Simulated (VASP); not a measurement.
Input of a VASP 6.6.1 run:

File INCAR:

```
PREC = Accurate
ENCUT = 520
EDIFF = 1E-6
ISMEAR = -1
SIGMA = 0.05
LREAL = F
LASPH = T
NELM = 120
ALGO = Normal
ISIF = 2
LWAVE = F
LCHARG = T
ISPIN = 2
MAGMOM = 0 3.5
LORBIT = 11
LMAXMIX = 4
GGA = PE
LELF = T
LVHAR = T
NBANDS = 21
```

The input KPOINTS:

```
Automatic mesh
0
Gamma
  9 9 9
```

Contents of POSCAR:

```
TaCo
1.0
    3.0683990000      0.0000000000      0.0000000000
    0.0000000000      3.0683990000      0.0000000000
    0.0000000000      0.0000000000      3.0683990000
Ta Co
1 1
Direct
    0.0000000000      0.0000000000      0.0000000000
    0.5000000000      0.5000000000      0.5000000000
```

Potentials or basis: VASP PAW PBE potentials, release 64 (Ta_pv, Co).

The run is started by

```console
$ cat potpaw_PBE.64/Ta_pv/POTCAR potpaw_PBE.64/Co/POTCAR > POTCAR
$ mpirun -np 1 vasp_std > vasp.out
```

(1) Predict the site moments.

(2) Estimate the net moment.

## Answers

(1) Ta +0.25; Co +1.43 μB.

(2) 1.75 μB per cell.

The PBE single point behind this (2 atoms in its input) took 19 s (wall time) on one MPI rank of AMD EPYC 9R45 (Zen 5). The host was shared with other jobs, which can slow a run.
